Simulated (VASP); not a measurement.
Fe:

```
Fe
1.0
    -1.42955    1.42955    1.42955
     1.42955   -1.42955    1.42955
     1.42955    1.42955   -1.42955
Fe
1
Cartesian
  0.0000 0.0000 0.0000
```

```yaml
Program: VASP 6.6.1
Task: relaxation of cell and atoms
Functional: PBEsol
Potentials_or_basis: VASP PAW PBE potentials, release 64 (Fe)
Cutoff: 600 eV
k_mesh: 20 × 20 × 20
Occupations: gaussian, width 0.1 eV
Spin: no spin polarisation
```

At the start: pressure -31.5 GPa; volume 11.69 Å³/atom.

**Question.** How do energy, volume and symmetry change on relaxing?

**Answer.** Over 7 steps the energy falls by 182.1 meV/atom and the volume is 10.08 Å³/atom (-13.8 %); space group Im-3m (No. 229, to 0.05 Å).

Step by step:
```
step  energy change (eV)  largest force (eV/Å)  pressure (GPa)  volume (Å³)
   1              0.0000                0.0000          -31.47        11.69
   2              0.2885                0.0000           98.02         8.22
   3             -0.1815                0.0000           -2.35        10.16
   4             -0.1820                0.0000           -0.69        10.10
   5             -0.1821                0.0000            0.28        10.07
   6             -0.1821                0.0000           -0.40        10.09
   7             -0.1821                0.0000            0.00        10.08
```

Final structure:
```
CELL_PARAMETERS angstrom
-1.36064 1.36064 1.36064
1.36064 -1.36064 1.36064
1.36064 1.36064 -1.36064
ATOMIC_POSITIONS crystal
Fe 0.00000 0.00000 0.00000
```

Caveat: the PAW data sets were made with another functional, which shifts forces and pressure a little; the volume moved by -14 % from the deposited cell, more than functionals usually miss; the run has no spin polarisation.

Timing: the PBEsol cell relaxation behind this took 65 s on one MPI rank of Intel Xeon Platinum 8488C (Sapphire Rapids). The command was `mpirun -np 1 vasp_std > vasp.out`. The host was shared, so the time is rough.
